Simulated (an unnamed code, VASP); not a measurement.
**SnS2: VASP beside the unnamed code**

Wanted: the spread between two codes on one cell, functional and k mesh. The cell is taken from a series of VASP runs on this material, whose earlier steps may have relaxed, scaled or displaced it; both programs get it as it stands.

Method: plane waves, with VASP 6.6.1 beside it; relaxation of cell and atoms at PBE and relaxation of cell and atoms at PBEsol with D3(BJ), in the unnamed code.

### 1. Starting point

Symmetry: P-3m1, No. 164, trigonal system. Conventional cell: a = 3.701 Å, b = 3.701 Å, c = 6.727 Å, α = 90.00°, β = 90.00°, γ = 120.00°. Nearest to Sn lie 6 S at 2.60 Å. Nearest to S lie 3 Sn at 2.60 Å. Farther neighbours and most contacts between anions are not listed.

### 2. The unnamed code: relaxation of cell and atoms, PBE

The unnamed code runs on its default PAW (the set named soft_2) files.

The relaxed volume is the usual yardstick between codes: its relative difference is about their pressure difference at one cell divided by the bulk modulus.

The input, input.yaml:

```yaml
crystal:
  lattice:
    - [3.7011000684, 0.0, 0.0]
    - [-1.8505500342, 3.2052466812, 0.0]
    - [0.0, 0.0, 6.7274858127]
  atoms:
    - { symbol: Sn, position: [0.0, 0.0, 0.0] }
    - { symbol: S, position: [0.6666666667, 0.3333333333, 0.7803396278] }
    - { symbol: S, position: [0.3333333333, 0.6666666667, 0.2196603722] }
hamiltonian:
  xc: pbe
  pseudopotentials: { kind: paw }
kpoints:
  mp_grid: { grid: [10, 10, 6] }
scf:
  occupations: { method: gaussian, width: 0.03 }
relax:
  f_tol: 0.01
  max_steps: 60
  cell: { stress_tol: 0.05 }
output:
  forces: true
  stress: true
```

Run with:

```console
$ dft run input.yaml --threads 4 --pin off --max-ram 9216MiB --backend cpu --events-out ev --progress --plain --runs-dir out
```

Numbers of over 12 decimals in the logs are rounded to 6 here.

The log of the run:

```text
Engine: dft, aarch64-unknown-linux-gnu
Pseudopotentials: kind: paw
Pseudopotential: Sn, paw, valence charge 14, recommended cutoff 420 eV (normal), Sn.paw
Pseudopotential: S, paw, valence charge 6, recommended cutoff 420 eV (normal), S.paw
Functional definition: PBE
  parameter kappa = 0.804
  parameter beta = 0.066725
  exchange = pbe_x(kappa = kappa, mu = beta*pi^2/3)
  correlation = pbe_c(beta = beta)
Crystal: 3 atoms, lattice volume = 79.808 Å³
Basis set: ecut = 420 eV, 1559 PW (Γ), exchange–correlation on 50×50×90 points (8 copies of the dense FFT grid, shifted against one another)
Bands: 17, of which v1, the nominal top of the filled ones, is band 13 counted from 1 (12 counted from 0)
Symmetry: 12 space group operations
Space group: P-3m1 (ITA 164), of the structure as read, at distance tolerance 4.3e-5 Å
k-points: 72 of 600
Non-local potential: Sn, projectors of the file, l = 0: 2, l = 1: 2, l = 2: 2, l = 3: 2
Non-local potential: S, projectors of the file, l = 0: 2, l = 1: 2, l = 2: 2
PAW form: soft (Blöchl's): semilocal exchange-correlation on the pseudo side does not see the compensation charge
PAW one-centre angular grid: Sn, 590 points (default); XC on 64 Gauss nodes
PAW one-centre angular grid: S, 110 points (default); XC on 64 Gauss nodes
Initial density: superposition of atomic densities (neutral atoms: chi_scale 0, normalization atom), corrected by the library's trained network
Initial wavefunctions: pseudopotential atomic-orbital guess
Functional: x = pbe(κ = 0.804, μ = 0.219515), c = pbe(β = 0.066725)
SCF iter   1: F=—  HF=-7829.484517 eV  |F-HF|=—  |Δ(HF+E_count)|=         —  Δρ=1.26e-3  dr2=1.22e-3  ethr=1.77e-3  ⟨swp⟩=6.4  Hψ=7299  notcnv=0
preconditioner: auto → Resta (q_TF=auto, 2.263 Å⁻¹)  ε∞=2.8  [insulator: Δε(μ)=1.542 eV  Ē_g=15.894 eV  σ=0.030 eV  W_gap=1.00  n_scr=22 (ndim 8)  ℏωp=21.2 eV  f_vac=0.150  D(μ)=0.00/eV (n_scr^D=0)  ε∞_Penn≈2.8]
SCF iter   2: F=—  HF=-7829.484028 eV  |F-HF|=—  |Δ(HF+E_count)|=   4.89e-4  Δρ=6.83e-4  dr2=2.77e-4  ethr=4.69e-6  ⟨swp⟩=2.0  Hψ=2737  notcnv=0
SCF iter   3: F=—  HF=-7829.484196 eV  |F-HF|=—  |Δ(HF+E_count)|=   1.68e-4  Δρ=2.56e-4  dr2=4.14e-5  ethr=1.07e-6  ⟨swp⟩=2.0  Hψ=2160  notcnv=0
SCF iter   4: F=—  HF=-7829.484269 eV  |F-HF|=—  |Δ(HF+E_count)|=   7.28e-5  Δρ=8.64e-5  dr2=6.74e-6  ethr=1.59e-7  ⟨swp⟩=2.0  Hψ=1588  notcnv=0
SCF iter   5: F=—  HF=-7829.484276 eV  |F-HF|=—  |Δ(HF+E_count)|=   6.30e-6  Δρ=1.21e-5  dr2=1.88e-7  ethr=2.59e-8  ⟨swp⟩=2.0  Hψ=2160  notcnv=0
SCF iter   6: F=-7829.484276 eV  HF=-7829.484276 eV  |F-HF|=3.94e-9  |Δ(HF+E_count)|=   5.64e-7  Δρ=4.52e-6  dr2=1.49e-8  ethr=3.85e-10  ⟨swp⟩=5.0  Hψ=4285  notcnv=0
SCF 1 converged in 6 iterations: F = -7829.484276 eV  dr2 = 1.49e-8
  greatest PAW one-centre occupation: 0.993 electrons in one spin orbital (limit 2), on the Sn atom at site 0 (counted from 0), in its partial waves of l = 2
relax step   1: F+E_penalty+E_count = -7829.48427606 eV  Δ(F+E_penalty+E_count) = +0.000e0 eV  max|allowed force component| = 3.771e-3 eV/Å  Δτ_max = 0.0000 Å  P = +0.109 GPa  Ω = 79.808 Å³  (6 SCF iters, dr2 threshold 1.00e-7 eV, accepted)
[...]
relax step   2: F+E_penalty+E_count = -7829.48432576 eV  Δ(F+E_penalty+E_count) = -4.969e-5 eV  max|allowed force component| = 7.743e-3 eV/Å  Δτ_max = 0.0060 Å  P = +0.008 GPa  Ω = 80.229 Å³  energy of the carried Pulay correction = -9.083e-5 eV  (5 SCF iters, dr2 threshold 4.15e-8 eV, accepted)
[...]
relax step   3: F+E_penalty+E_count = -7829.48444296 eV  Δ(F+E_penalty+E_count) = -1.172e-4 eV  max|allowed force component| = 5.390e-3 eV/Å  Δτ_max = 0.0056 Å  P = -0.049 GPa  Ω = 80.607 Å³  energy of the carried Pulay correction = -1.715e-4 eV  (5 SCF iters, dr2 threshold 4.65e-8 eV, accepted)
[...]
relax step   4: F+E_penalty+E_count = -7829.48458847 eV  Δ(F+E_penalty+E_count) = -1.455e-4 eV  max|allowed force component| = 2.302e-3 eV/Å  Δτ_max = 0.0268 Å  P = -0.008 GPa  Ω = 82.030 Å³  energy of the carried Pulay correction = -4.715e-4 eV  (6 SCF iters, dr2 threshold 2.24e-8 eV, accepted)
[...]
relax step   5: F+E_penalty+E_count = -7829.48453997 eV  Δ(F+E_penalty+E_count) = +4.850e-5 eV  max|allowed force component| = 1.492e-3 eV/Å  Δτ_max = 0.0072 Å  P = +0.008 GPa  Ω = 82.418 Å³  energy of the carried Pulay correction = -5.525e-4 eV  (7 SCF iters, accepted)
[...]
relax step   6: F+E_penalty+E_count = -7829.48516141 eV  Δ(F+E_penalty+E_count) = -6.214e-4 eV  max|allowed force component| = 1.087e-3 eV/Å  Δτ_max = 0.0000 Å  P = +0.010 GPa  Ω = 82.418 Å³  stress off target by 1.90e-2 GPa  SCF on the basis re-selected at this cell (its energy is not comparable with the rows above)  (5 SCF iters)
basis re-selected at this cell: Δ(F+E_penalty+E_count) = -6.214e-4 eV, ΔP = +0.001 GPa vs the last step (what re-selecting the basis moved, of the pressure what is left beyond the Pulay correction that the steps carried, after the strain that the cell walked since its last selection, with what the two solves' SCF thresholds leave and, on support functions, any second-order correction that the steps lacked; it is no measure of the basis error at this ecutwfc). The dense FFT grid was sized anew with the basis: this SCF ran on 25×25×48 points, the steps before it on 25×25×45, so part of this shift can come from that change (see relax.cell in the input reference). [rest of the remark cut]
SCF converged after 5 iterations
Free energy (F): -7829.485161 eV
Harris-Foulkes:  -7829.485161 eV  (|F-HF|=2.09e-11)
Internal energy: -7829.485161 eV  (E = F + TS)
E sigma→0 (E₀):  -7829.485161 eV
Fermi energy:    4.775891 eV
--- Per-component energies (eV) ---
  E_band       = -177.132467
  E_kinetic    = 399.086637
  E_local      = -2178.714584  (includes V_loc(G=0)·N_el)
  E_nonlocal   = 26.843417
  E_hartree    = 1109.137253
  E_xc         = -574.043657
  E_vxc        = -267.820026  (∫ρ·V_xc dr)
  E_paw        = -5343.121734  (= ΣΔE_a)
  E_vpaw       = -374.802415  (= ΣTr[D̂ρ^β])
  E_aug_tail   = 0.000003  (compensation charges beyond the density's cutoff)
  E_ewald      = -1268.672495
  E_smearing   = -0.000000  (= −TS)
  E_closure    = -0.000000  (closes the sum)
  Σ components = -7829.485161   (vs F -7829.485161, Δ=0.00e0)
--- Forces (eV/Å), atoms counted from 1 ---
  atom   1  Sn     0.00000000     0.00000000     0.00000000
  atom   2  S     -0.00000000    -0.00000000    -0.00108695
  atom   3  S     -0.00000000     0.00000000     0.00108695
  max |Σ_I F_I| component: 7.40e-17 eV/Å
--- Stress (GPa, compression-positive) ---
        0.004876       0.000000       0.000000
        0.000000       0.004876       0.000000
        0.000000       0.000000       0.018976
  P = ⅓ Tr σ = 0.0096 GPa (0.096 kbar)
--- Relaxed structure (5 steps of the walk, 5 accepted, 1 SCFs on fresh bases) ---
  F+E_penalty+E_count = -7829.48516141 eV   max|allowed force component| = 1.087e-3 eV/Å   (the final SCF, on the basis selected at the relaxed cell)
  cell:  # Å, volume = 82.4183 Å³
    - [3.702482, 0, 0]
    - [-1.851241, 3.206443, 0]
    - [0, 0, 6.942360]
  atoms:
    - { symbol: Sn, position: [0, 0, 0] }
    - { symbol: S, position: [0.666667, 0.333333, 0.787104] }
    - { symbol: S, position: [0.333333, 0.666667, 0.212896] }
```

Elapsed: 8.1 s, on 4 threads of Arm Neoverse V1, shared host; peak memory 0.44 GiB; 30 s of CPU time.

### 3. VASP: relaxation of cell and atoms, PBE

The same cell, functional, mesh and smearing now go to VASP, with its own data sets and cutoff.

Lines of VASP's logs that name or quote its potential files are left out.

The input, INCAR:

```
SYSTEM = SnS2
PREC = Accurate
ENCUT = 450
EDIFF = 1E-07
NELM = 100
ISMEAR = 0
SIGMA = 0.03
LREAL = .FALSE.
ALGO = Normal
GGA = PE
NBANDS = 19
LORBIT = 11
LWAVE = .FALSE.
LCHARG = .FALSE.
KPAR = 4
IBRION = 2
NSW = 50
ISIF = 3
EDIFFG = -0.002
```

The input, POSCAR:

```
SnS2
1.0
    3.7011000684      0.0000000000      0.0000000000
   -1.8505500342      3.2052466812      0.0000000000
    0.0000000000      0.0000000000      6.7274858127
Sn S
1 2
Direct
    0.0000000000      0.0000000000      0.0000000000
    0.6666666667      0.3333333333      0.7803396278
    0.3333333333      0.6666666667      0.2196603722
```

The input, KPOINTS:

```
Automatic mesh
0
Gamma
10 10 6
0 0 0
```

Potentials, in the order of the species: Sn_d and S (PBE family, release 64).

Run with:

```console
$ mpirun -np 4 vasp_std
```

The log of the run:

```text
[banner, memory and clock lines left out]
running    4 mpi-ranks, on    1 nodes
 distrk:  each k-point on    1 cores,    4 groups
 distr:  one band on    1 cores,    1 groups

 POSCAR found type information on POSCAR SnS
 POSCAR found :  2 types and       3 ions
 LDA part: xc-table for (Slater+PW92), standard interpolation
 POSCAR, INCAR and KPOINTS ok, starting setup
 FFT: planning ... GRIDC
 FFT: planning ... GRID_SOFT
 FFT: planning ... GRID
 WAVECAR not read
 entering main loop
       N       E                     dE             d eps       ncg     rms          rms(c)
DAV:   1     0.198598975654E+03    0.19860E+03   -0.11494E+04  2778   0.141E+03
DAV:   2     0.903201438551E+01   -0.18957E+03   -0.18323E+03  3041   0.358E+02
DAV:   3    -0.129115609772E+02   -0.21944E+02   -0.21523E+02  3251   0.116E+02
DAV:   4    -0.137171762853E+02   -0.80562E+00   -0.80391E+00  3494   0.240E+01
DAV:   5    -0.137394969768E+02   -0.22321E-01   -0.22319E-01  4053   0.386E+00    0.814E+00
DAV:   6    -0.132428319415E+02    0.49667E+00   -0.10753E+00  4228   0.111E+01    0.592E+00
DAV:   7    -0.132196039996E+02    0.23228E-01   -0.29356E-01  3354   0.342E+00    0.192E+00
DAV:   8    -0.132186127442E+02    0.99126E-03   -0.27731E-02  3826   0.165E+00    0.594E-01
DAV:   9    -0.132190440484E+02   -0.43130E-03   -0.27588E-03  3255   0.417E-01    0.154E-01
DAV:  10    -0.132190509061E+02   -0.68577E-05   -0.33979E-04  3670   0.126E-01    0.679E-02
DAV:  11    -0.132191090961E+02   -0.58190E-04   -0.81409E-05  3030   0.562E-02    0.232E-02
DAV:  12    -0.132191088509E+02    0.24527E-06   -0.36394E-06  3756   0.146E-02    0.173E-02
DAV:  13    -0.132191110546E+02   -0.22038E-05   -0.42003E-06  3042   0.137E-02    0.675E-03
DAV:  14    -0.132191110174E+02    0.37226E-07   -0.18141E-07  2879   0.270E-03
   1 F= -.13219111E+02 E0= -.13219111E+02  d E =-.132191E+02
[... from here on, the cycles between the ionic steps are left out ...]
   2 F= -.13219121E+02 E0= -.13219121E+02  d E =-.981304E-05
   3 F= -.13219124E+02 E0= -.13219124E+02  d E =-.130927E-04
   4 F= -.13219129E+02 E0= -.13219129E+02  d E =-.450411E-05
  19 F= -.13219409E+02 E0= -.13219409E+02  d E =-.349262E-04
  20 F= -.13219410E+02 E0= -.13219410E+02  d E =-.360072E-04
  21 F= -.13219416E+02 E0= -.13219416E+02  d E =-.576565E-05
  22 F= -.13219424E+02 E0= -.13219424E+02  d E =-.145572E-04
  23 F= -.13219428E+02 E0= -.13219428E+02  d E =-.304527E-05
  24 F= -.13219428E+02 E0= -.13219428E+02  d E =-.378819E-05
  25 F= -.13219428E+02 E0= -.13219428E+02  d E =-.375381E-05
  26 F= -.13219430E+02 E0= -.13219430E+02  d E =-.207565E-05
  27 F= -.13219433E+02 E0= -.13219433E+02  d E =-.427050E-05
  28 F= -.13219435E+02 E0= -.13219435E+02  d E =-.203279E-05
 trial-energy change:   -0.000002  1 .order   -0.000002   -0.000003   -0.000000
 step:   0.9430(harm=  1.0449)  dis= 0.00040  next Energy=   -13.219435 (dE=-0.206E-05)
 bond charge predicted
       N       E                     dE             d eps       ncg     rms          rms(c)
DAV:   1    -0.132194346151E+02   -0.88798E-07   -0.52920E-06  2766   0.135E-02    0.177E-03
DAV:   2    -0.132194346322E+02   -0.17169E-07   -0.35146E-07  2868   0.521E-03
  29 F= -.13219435E+02 E0= -.13219435E+02  d E =-.211470E-05
 curvature:  -1.16 expect dE=-0.174E-05 dE for cont linesearch -0.692E-07
 trial: gam= 0.00000 g(F)=  0.186E-06 g(S)=  0.131E-05 ort = 0.777E-06 (trialstep = 0.875E+00)
 search vector abs. value=  0.149E-05
 reached required accuracy - stopping structural energy minimisation
```

From OUTCAR (step 3):

```text
ion  position               nearest neighbor table
   1  0.000  0.000  0.000-   2 2.60   3 2.60   2 2.60   3 2.60   2 2.60   3 2.60
   2  0.667  0.333  0.780-   1 2.60   1 2.60   1 2.60
   3  0.333  0.667  0.220-   1 2.60   1 2.60   1 2.60

  LATTYP: Found a hexagonal cell.
 ALAT       =     3.7011000684
 C/A-ratio  =     1.8176989782

 Subroutine GETGRP returns: Found 12 space group operations
 (whereof 12 operations were pure point group operations)

The static configuration has the point symmetry D_3d.

 Found     72 irreducible k-points:

   k-points           NKPTS =     72   k-points in BZ     NKDIM =     72   number of bands    NBANDS=     19

   dimension x,y,z NGX =    28 NGY =   28 NGZ =   48
   dimension x,y,z NGXF=    56 NGYF=   56 NGZF=   96

   ENCUT  =  450.0 eV  33.07 Ry    5.75 a.u.   6.40  6.40 11.64*2*pi/ulx,y,z

   NELECT =      26.0000    total number of electrons

 k-points in reciprocal lattice and weights: Automatic mesh
   0.00000000  0.00000000  0.00000000       0.002
   0.10000000 -0.00000000  0.00000000       0.010
   0.20000000 -0.00000000  0.00000000       0.010
   0.30000000 -0.00000000  0.00000000       0.010
   0.40000000 -0.00000000  0.00000000       0.010
   0.50000000 -0.00000000  0.00000000       0.005
   0.10000000  0.10000000  0.00000000       0.010
   0.20000000  0.10000000  0.00000000       0.020
   0.30000000  0.10000000  0.00000000       0.020
[...]
0.40000000  0.20000000  0.50000000       0.010
   0.30000000  0.30000000  0.50000000       0.010

 average (electrostatic) potential at core
       1-103.6701       2 -87.5795       3 -87.5795

 E-fermi :   2.8352

 k-point     1 :       0.0000    0.0000    0.0000
  band No.  band energies     occupation
    ...
      9       2.1905      2.00000
     10       2.1905      2.00000
     11       2.2819      2.00000
     12       2.5434      2.00000
     13       2.5434      2.00000
     14       4.7149      0.00000
     15       6.4593      0.00000
     16       8.0926      0.00000
     17       8.0926      0.00000
     18      10.4956      0.00000
    ...

 k-point     2 :       0.1000   -0.0000    0.0000
  band No.  band energies     occupation
    ...
      9       1.3957      2.00000
     10       1.8804      2.00000
     11       2.1388      2.00000
     12       2.3052      2.00000
     13       2.6434      2.00000
     14       5.1976      0.00000
     15       6.9660      0.00000
     16       7.8739      0.00000
     17       8.3202      0.00000
     18      10.8855      0.00000
    ...

 k-point     3 :       0.2000   -0.0000    0.0000
  band No.  band energies     occupation
    ...
      9       0.1896      2.00000
     10       1.3021      2.00000
     11       1.3681      2.00000
     12       2.3464      2.00000
     13       2.6520      2.00000
     14       5.4403      0.00000
     15       7.2816      0.00000
     16       8.5453      0.00000
     17       8.7979      0.00000
     18      10.4243      0.00000
    ...

  Total        0.0056175      0.0056175      0.0042483     -0.0000000      0.0000000      0.0000000
  in kB        0.1109881      0.1109881      0.0839368     -0.0000000      0.0000000      0.0000000
  external PRESSURE =       0.1019710 kB  Pullay stress =       0.0000000 kB

  energy-cutoff  :      450.00
  volume of cell :       81.09
      direct lattice vectors                 reciprocal lattice vectors
     3.700070726 -0.000000000 -0.000000000     0.270265104  0.156037631  0.000000000
    -1.850035363  3.204355245 -0.000000000     0.000000000  0.312075261  0.000000000
    -0.000000000 -0.000000000  6.839547869     0.000000000  0.000000000  0.146208495

 POSITION                                       TOTAL-FORCE (eV/Angst)
 -----------------------------------------------------------------------------------
     -1.85004      3.20436     -0.00000         0.000000     -0.000000      0.000000
      1.85004      1.06812      5.36113        -0.000000     -0.000000      0.001388
     -0.00000      2.13624      1.47841         0.000000      0.000000     -0.001388
 -----------------------------------------------------------------------------------
    total drift:                                0.000000      0.000000     -0.000000

  FREE ENERGIE OF THE ION-ELECTRON SYSTEM (eV)
  ---------------------------------------------------
  free  energy   TOTEN  =       -13.2194346322 eV

  energy  without entropy=      -13.2194346322  energy(sigma->0) =      -13.21943463

 reached required accuracy - stopping structural energy minimisation

 total charge
# of ion       s       p       d       tot
------------------------------------------
    1        1.021   1.008  10.129  12.158
    2        1.364   2.327   0.000   3.691
    3        1.364   2.327   0.000   3.691
--------------------------------------------------
tot          3.749   5.662  10.129  19.540

[... 3 further parts left out ...]
```

CONTCAR:

```
SnS2
   1.00000000000000
     3.7000707264855790   -0.0000000000000000   -0.0000000000000002
    -1.8500353632427895    3.2043552449529167   -0.0000000000000002
    -0.0000000000000000   -0.0000000000000001    6.8395478689003744
  Sn              S
     1     2
Direct
     0.0000000000000000    1.0000000000000000    0.0000000000000000
     0.6666666667000030    0.3333333332999970    0.7838434032057898
     0.3333333332999970    0.6666666667000030    0.2161565967942102
```

### 4. Differences

Known differences besides the potentials themselves: both relaxations stop at a tolerance, which leaves soft axes loose, and VASP keeps its plane-wave basis; the cutoff is 420 eV in the unnamed code and 450 eV in VASP; VASP leaves aspherical gradient terms in its spheres out (LASPH is not set), the unnamed code keeps them; the unnamed code adds a Pulay correction to the stress that steers its cell, VASP none. Total energies have different zeros and are not compared.

The two programs side by side:

```tsv
quantity	unnamed code	VASP	difference
volume (Å³)	82.42	81.09	+1.64 %
edge a after relaxation, in the typed setting (Å)	3.703	3.700	+0.06 %
edge c after relaxation, in the typed setting (Å)	6.942	6.840	+1.50 %
```

The walks stopped with 0.01 GPa left in the unnamed code and 0.01 GPa in VASP; each walk ends within a tolerance, so the volume difference is uncertain by about these residues over the bulk modulus, most in soft cells.

A further unnamed-code single point at VASP's end cell gives 0.10 GPa where VASP has 0.01 GPa.

(Continued in part 2 of 2.)

[Lines on the potential files, build, host, timing and source positions are cut from VASP's logs without a mark.]

[Logs are printed without paths, hosts, clocks, repeated set-up lines and the standing remarks that a program may print on its own settings, such as how far it seeks lower states.]

[Hosts, paths, dates, database ids (printed as entryN), source tags and the programs' standing remarks are cut or masked in the printed files.]
